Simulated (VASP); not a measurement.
# NaB (Fm-3m) in VASP: a series of runs

Runs on NaB. Level: PBE. Tasks: single point.

All numbers are computed with VASP 6.6.1; they aren't measurements. Logs are shortened: lines on timing, memory, paths and dates and some standing lists are left out, and cuts for length are marked.

## (1) The cell of the first run

It takes space group Fm-3m (No. 225, cubic). The conventional cell has a = 5.743 Å, b = 5.743 Å, c = 5.743 Å, α = 90.00°, β = 90.00°, γ = 90.00°. Around Na (site symmetry m-3m) lie 6 B at 2.87 Å. B (site symmetry m-3m) is surrounded by 6 Na at 2.87 Å.

The cell comes from a database or a generator and needn't be the stable form of this composition.

## (2) Single point, PBE (K replaced by Na, lengths x 0.923, strained and moved within the space group)

The input, INCAR:

```
  PREC = Accurate
  ENCUT = 520
  EDIFF = 1E-6
  ISMEAR = 0
  SIGMA = 0.1
  LREAL = F
  LASPH = T
  NELM = 60
  ALGO = Normal
  ISIF = 2
  LWAVE = F
  LCHARG = T
  GGA = PE
  LELF = T
  LVHAR = T
  NBANDS = 12
```

The input, KPOINTS:

```
regular mesh
0
Gamma
  6 6 6
```

The input, POSCAR:

```
NaB
1.0
    0.0000000000      2.8716467809      2.8716467809
    2.8716467809      0.0000000000      2.8716467809
    2.8716467809      2.8716467809      0.0000000000
Na B
1 1
Direct
    0.0000000000      0.0000000000      0.0000000000
    0.5000000000      0.5000000000      0.5000000000
```

Potentials or basis: VASP PAW PBE potentials, release 64 (Na_pv, B).

The run is started by

```
> cat potpaw_PBE.64/Na_pv/POTCAR potpaw_PBE.64/B/POTCAR > POTCAR
> mpirun -np 1 vasp_std > vasp.out
```

OUTCAR:

```text
PREC = Accurate
   ENCUT = 520
   EDIFF = 1E-6
   ISMEAR = 0
   LREAL = F
   LASPH = T
   NELM = 60
   ISIF = 2
   GGA = PE

 ion  position               nearest neighbor table
   1  0.000  0.000  0.000-
   2  0.500  0.500  0.500-

  LATTYP: Found a face centered cubic cell.
 ALAT       =     5.7432935618

  Lattice vectors:

 A1 = (   0.0000000000,   2.8716467809,   2.8716467809)
 A2 = (   2.8716467809,   0.0000000000,   2.8716467809)
 A3 = (   2.8716467809,   2.8716467809,   0.0000000000)

Analysis of symmetry for initial positions (statically):
=====================================================================
 Subroutine PRICEL returns:
 Original cell was already a primitive cell.

 Routine SETGRP: Setting up the symmetry group for a
 face centered cubic supercell.

 Subroutine GETGRP returns: Found 48 space group operations
 (whereof 48 operations were pure point group operations)
 out of a pool of 48 trial point group operations.

The static configuration has the point symmetry O_h .

Analysis of symmetry for dynamics (positions and initial velocities):
=====================================================================
 Subroutine PRICEL returns:
 Original cell was already a primitive cell.

 Routine SETGRP: Setting up the symmetry group for a
 face centered cubic supercell.

 Subroutine GETGRP returns: Found 48 space group operations
 (whereof 48 operations were pure point group operations)
 out of a pool of 48 trial point group operations.

The dynamic configuration has the point symmetry O_h .

 Subroutine INISYM returns: Found 48 space group operations
 (whereof 48 operations are pure point group operations),
 and found     1 'primitive' translations

----------------------------------------------------------------------------------------

                                     Primitive cell

  volume of cell :      47.3612

  direct lattice vectors                    reciprocal lattice vectors
     0.000000000  2.871646781  2.871646781    -0.174116122  0.174116122  0.174116122
     2.871646781  0.000000000  2.871646781     0.174116122 -0.174116122  0.174116122
     2.871646781  2.871646781  0.000000000     0.174116122  0.174116122 -0.174116122

  length of vectors
     4.061121824  4.061121824  4.061121824     0.301577969  0.301577969  0.301577969

  position of ions in fractional coordinates (direct lattice)
     0.000000000  0.000000000  0.000000000
     0.500000000  0.500000000  0.500000000

  ion indices of the primitive-cell ions
   primitive index   ion index
                 1           1
                 2           2

----------------------------------------------------------------------------------------

 KPOINTS: regular mesh

Automatic generation of k-mesh.
 Grid dimensions read from file:
 generate k-points for:    6    6    6

 Generating k-lattice:

  Cartesian coordinates                     Fractional coordinates (reciprocal lattice)
    -0.029019354  0.029019354  0.029019354     0.166666667  0.000000000  0.000000000
     0.029019354 -0.029019354  0.029019354     0.000000000  0.166666667  0.000000000
     0.029019354  0.029019354 -0.029019354     0.000000000  0.000000000  0.166666667

  Length of vectors
     0.050262995  0.050262995  0.050262995

  Shift w.r.t. Gamma in fractional coordinates (k-lattice)
     0.000000000  0.000000000  0.000000000

 Subroutine IBZKPT returns following result:
 ===========================================

 Found     16 irreducible k-points:

 Following reciprocal coordinates:
            Coordinates               Weight
  0.000000  0.000000  0.000000      1.000000
  0.166667  0.000000  0.000000      8.000000
  0.333333  0.000000  0.000000      8.000000
  0.500000  0.000000  0.000000      4.000000
  0.166667  0.166667  0.000000      6.000000
  0.333333  0.166667  0.000000     24.000000
[... 8 lines left out ...]
 -0.333333  0.333333  0.166667     24.000000
 -0.333333  0.500000  0.166667     12.000000
   k-points           NKPTS =     16   k-points in BZ     NKDIM =     16   number of bands    NBANDS=     12
   number of dos      NEDOS =    301   number of ions     NIONS =      2
   total plane-waves  NPLWV =  27000
   dimension x,y,z NGX =    30 NGY =   30 NGZ =   30
   dimension x,y,z NGXF=    60 NGYF=   60 NGZF=   60
   ions per type =               1   1
   NGX,Y,Z   is equivalent  to a cutoff of  12.28, 12.28, 12.28 a.u.
   NGXF,Y,Z  is equivalent  to a cutoff of  24.56, 24.56, 24.56 a.u.
 SYSTEM =  unknown system
   PREC   = accura    normal or accurate (medium, high low for compatibility)
   ISTART =      0    job   : 0-new  1-cont  2-samecut
   ICHARG =      2    charge: 1-file 2-atom 10-const
   ISPIN  =      1    spin polarized calculation?
   LNONCOLLINEAR =      F non collinear calculations
   LSORBIT =      F    spin-orbit coupling
   LASPH  =      T    aspherical Exc in radial PAW
   ENCUT  =  520.0 eV  38.22 Ry    6.18 a.u.   7.55  7.55  7.55*2*pi/ulx,y,z
   NELM   =     60;   NELMIN=  2; NELMDL= -5     # of ELM steps
   EDIFF  = 0.1E-05   stopping-criterion for ELM
   LREAL  =      F    real-space projection
   EDIFFG = 0.1E-04   stopping-criterion for IOM
   NSW    =      0    number of steps for IOM
   IBRION =     -1    ionic relax: 0-MD 1-quasi-New 2-CG
   NFREE  =      0    steps in history (QN), initial steepest desc. (CG)
   ISIF   =      2    stress and relaxation
   ISYM   =      2    0-nonsym 1-usesym 2-fastsym
   POTIM  = 0.5000    time-step for ionic-motion
   TEBEG  =    0.0;   TEEND  =   0.0 temperature during run
   PSTRESS=    0.0 pullay stress
   NELECT =      10.0000    total number of electrons
   NUPDOWN=      -1.0000    fix difference up-down
   EMIN   =  10.00;   EMAX   =-10.00  energy-range for DOS
   EFERMI =   0.00;   METHOD = LEGACY
   ISMEAR =     0;   SIGMA  =   0.10  broadening in eV -4-tet -1-fermi 0-gaus
   EFERMI_NEDOS =   21; number of points for ismear=-14 and -15
   IALGO  =     38    algorithm
   IMIX   =      4    mixing-type and parameters
     AMIX     =   0.40;   BMIX     =  1.00
     AMIX_MAG =   1.60;   BMIX_MAG =  1.00
  volume/ion in A,a.u.               =      23.68       159.80
  Fermi-wavevector in a.u.,A,eV,Ry     =   0.974841  1.842182 12.929822  0.950315
  Thomas-Fermi vector in A             =   2.105333
   LORBIT       =      0    0 simple, 1 ext, 2 COOP (PROOUT), +10 PAW based schemes
   GGA     = PE    functional components
   LHFCALC =     F    Hartree Fock is set to
   AEXX    =    0.0000 exact exchange contribution
   IVDW    =     0    specifies the selected vdW correction
   LEPSILON=     F    determine dielectric tensor
   LRPA    =     F    only Hartree local field effects (RPA)
 non-spin polarized calculation
 Gauss-broadening in eV      SIGMA  =   0.10
  energy-cutoff  :      520.00
  volume of cell :       47.36
 maximum number of plane-waves:      1303
   NGX = 15   NGY = 15   NGZ = 15

 number of electron      10.0000000 magnetization

 number of electron       9.9999996 magnetization

 Free energy of the ion-electron system (eV)
  ---------------------------------------------------
  ext. energy  EPLUGINS =         0.00000000
  ---------------------------------------------------
  free energy    TOTEN  =        -4.20418502 eV

  energy without entropy =       -4.19636232  energy(sigma->0) =       -4.20027367

 E-fermi :   0.0480     XC(G=0):  -7.6220

 val. band max:        0.0349431238   @ k =  -0.3333   0.3333   0.1667
 cond. band min:       0.1423086148   @ k =  -0.3333   0.5000   0.1667
 fundamental gap:      0.1073654910
 Fermi energy:         0.0479541711

 k-point     1 :       0.0000    0.0000    0.0000
  band No.  band energies     occupation
      1     -23.3605      2.00000
      2     -23.3605      2.00000
      3     -23.3605      2.00000
      4      -6.6087      2.00000
      5       1.9594      0.00000
      6       1.9594      0.00000
      7       1.9594      0.00000
      8       5.5793      0.00000
      9       9.4359      0.00000
     10       9.4359      0.00000
     11       9.4359      0.00000
     12      11.4026      0.00000

 k-point     2 :       0.1667    0.0000    0.0000
  band No.  band energies     occupation
      1     -23.3650      2.00000
      2     -23.3610      2.00000
      3     -23.3610      2.00000
      4      -6.3493      2.00000
      5       0.9644      0.00000
      6       1.8364      0.00000
      7       1.8364      0.00000
      8       6.1972      0.00000
      9       8.3892      0.00000
     10       9.7417      0.00000
     11       9.7417      0.00000
     12      11.6557      0.00000

 k-point     3 :       0.3333    0.0000    0.0000
  band No.  band energies     occupation
      1     -23.3740      2.00000
      2     -23.3620      2.00000
      3     -23.3620      2.00000
      4      -5.6859      2.00000
      5      -0.7022      2.00000
      6       1.6156      0.00000
      7       1.6156      0.00000
      8       6.2436      0.00000
      9       8.7820      0.00000
     10       9.4857      0.00000
     11       9.4858      0.00000
     12      11.9843      0.00000
[... 166 lines left out ...]
 k-point    15 :      -0.3333    0.3333    0.1667
  band No.  band energies     occupation
      1     -23.3741      2.00000
      2     -23.3694      2.00000
      3     -23.3652      2.00000
      4      -4.8979      2.00000
      5      -0.8626      2.00000
      6       0.0349      1.14599
      7       0.9106      0.00000
      8       7.3378      0.00000
      9       7.5879      0.00000
     10       8.5364      0.00000
     11      10.2230      0.00000
     12      12.6962      0.00000

 k-point    16 :      -0.3333    0.5000    0.1667
  band No.  band energies     occupation
      1     -23.3741      2.00000
      2     -23.3693      2.00000
      3     -23.3670      2.00000
      4      -4.7895      2.00000
      5      -0.7846      2.00000
      6       0.1423      0.18208
      7       0.5208      0.00000
      8       6.6976      0.00000
      9       7.0651      0.00000
     10       9.0678      0.00000
     11      10.5327      0.00000
     12      12.7259      0.00000

------------------------ aborting loop because EDIFF is reached ----------------------------------------

  FORCE on cell =-STRESS in cart. coord.  units (eV):
  Direction    XX          YY          ZZ          XY          YZ          ZX
  --------------------------------------------------------------------------------------
  -------------------------------------------------------------------------------------
  Total       -0.9744208     -0.9744208     -0.9744208      0.0000000      0.0000000      0.0000000
  in kB      -32.9635584    -32.9635584    -32.9635584      0.0000000      0.0000000      0.0000000
  external PRESSURE =     -32.9635584 kB  Pullay stress =       0.0000000 kB

 VOLUME and BASIS-vectors are now :
 -----------------------------------------------------------------------------
  energy-cutoff  :      520.00
  volume of cell :       47.36
      direct lattice vectors                 reciprocal lattice vectors
     0.000000000  2.871646781  2.871646781    -0.174116122  0.174116122  0.174116122
     2.871646781  0.000000000  2.871646781     0.174116122 -0.174116122  0.174116122
     2.871646781  2.871646781  0.000000000     0.174116122  0.174116122 -0.174116122

 POSITION                                       TOTAL-FORCE (eV/Angst)
 -----------------------------------------------------------------------------------
      0.00000      0.00000      0.00000        -0.000000     -0.000000     -0.000000
      2.87165      2.87165      2.87165         0.000000      0.000000      0.000000
 -----------------------------------------------------------------------------------
    total drift:                               -0.000000      0.000000      0.000000

  FREE ENERGIE OF THE ION-ELECTRON SYSTEM (eV)
  ---------------------------------------------------
  free  energy   TOTEN  =        -4.2041850217 eV

  energy  without entropy=       -4.1963623220  energy(sigma->0) =       -4.20027367
```

It took 8.8 s on 1 thread of Intel Xeon Platinum 8375C at 2.90GHz (Ice Lake), shared host; peak memory 0.16 GiB.

What came out:

```yaml
Free_energy: -4.2042 eV
Pressure: -3.3 GPa
Band_gap_on_the_k_mesh: none (metal or under the smearing width)
```

Levels at points of the mesh, in eV from the Fermi level:
| k point | band 3 | band 4 | band 5 | band 6 | band 7 | band 8 |
| --- | --- | --- | --- | --- | --- | --- |
| (0.00, 0.00, 0.00) | -23.41 | -6.66 | 1.91 | 1.91 | 1.91 | 5.53 |
| (0.50, 0.00, 0.00) | -23.41 | -5.26 | -1.62 | 1.47 | 1.47 | 6.00 |
| (0.50, 0.50, 0.00) | -23.41 | -4.88 | -1.19 | 0.79 | 0.79 | 5.64 |

(Part 1 of 2 ends here.)
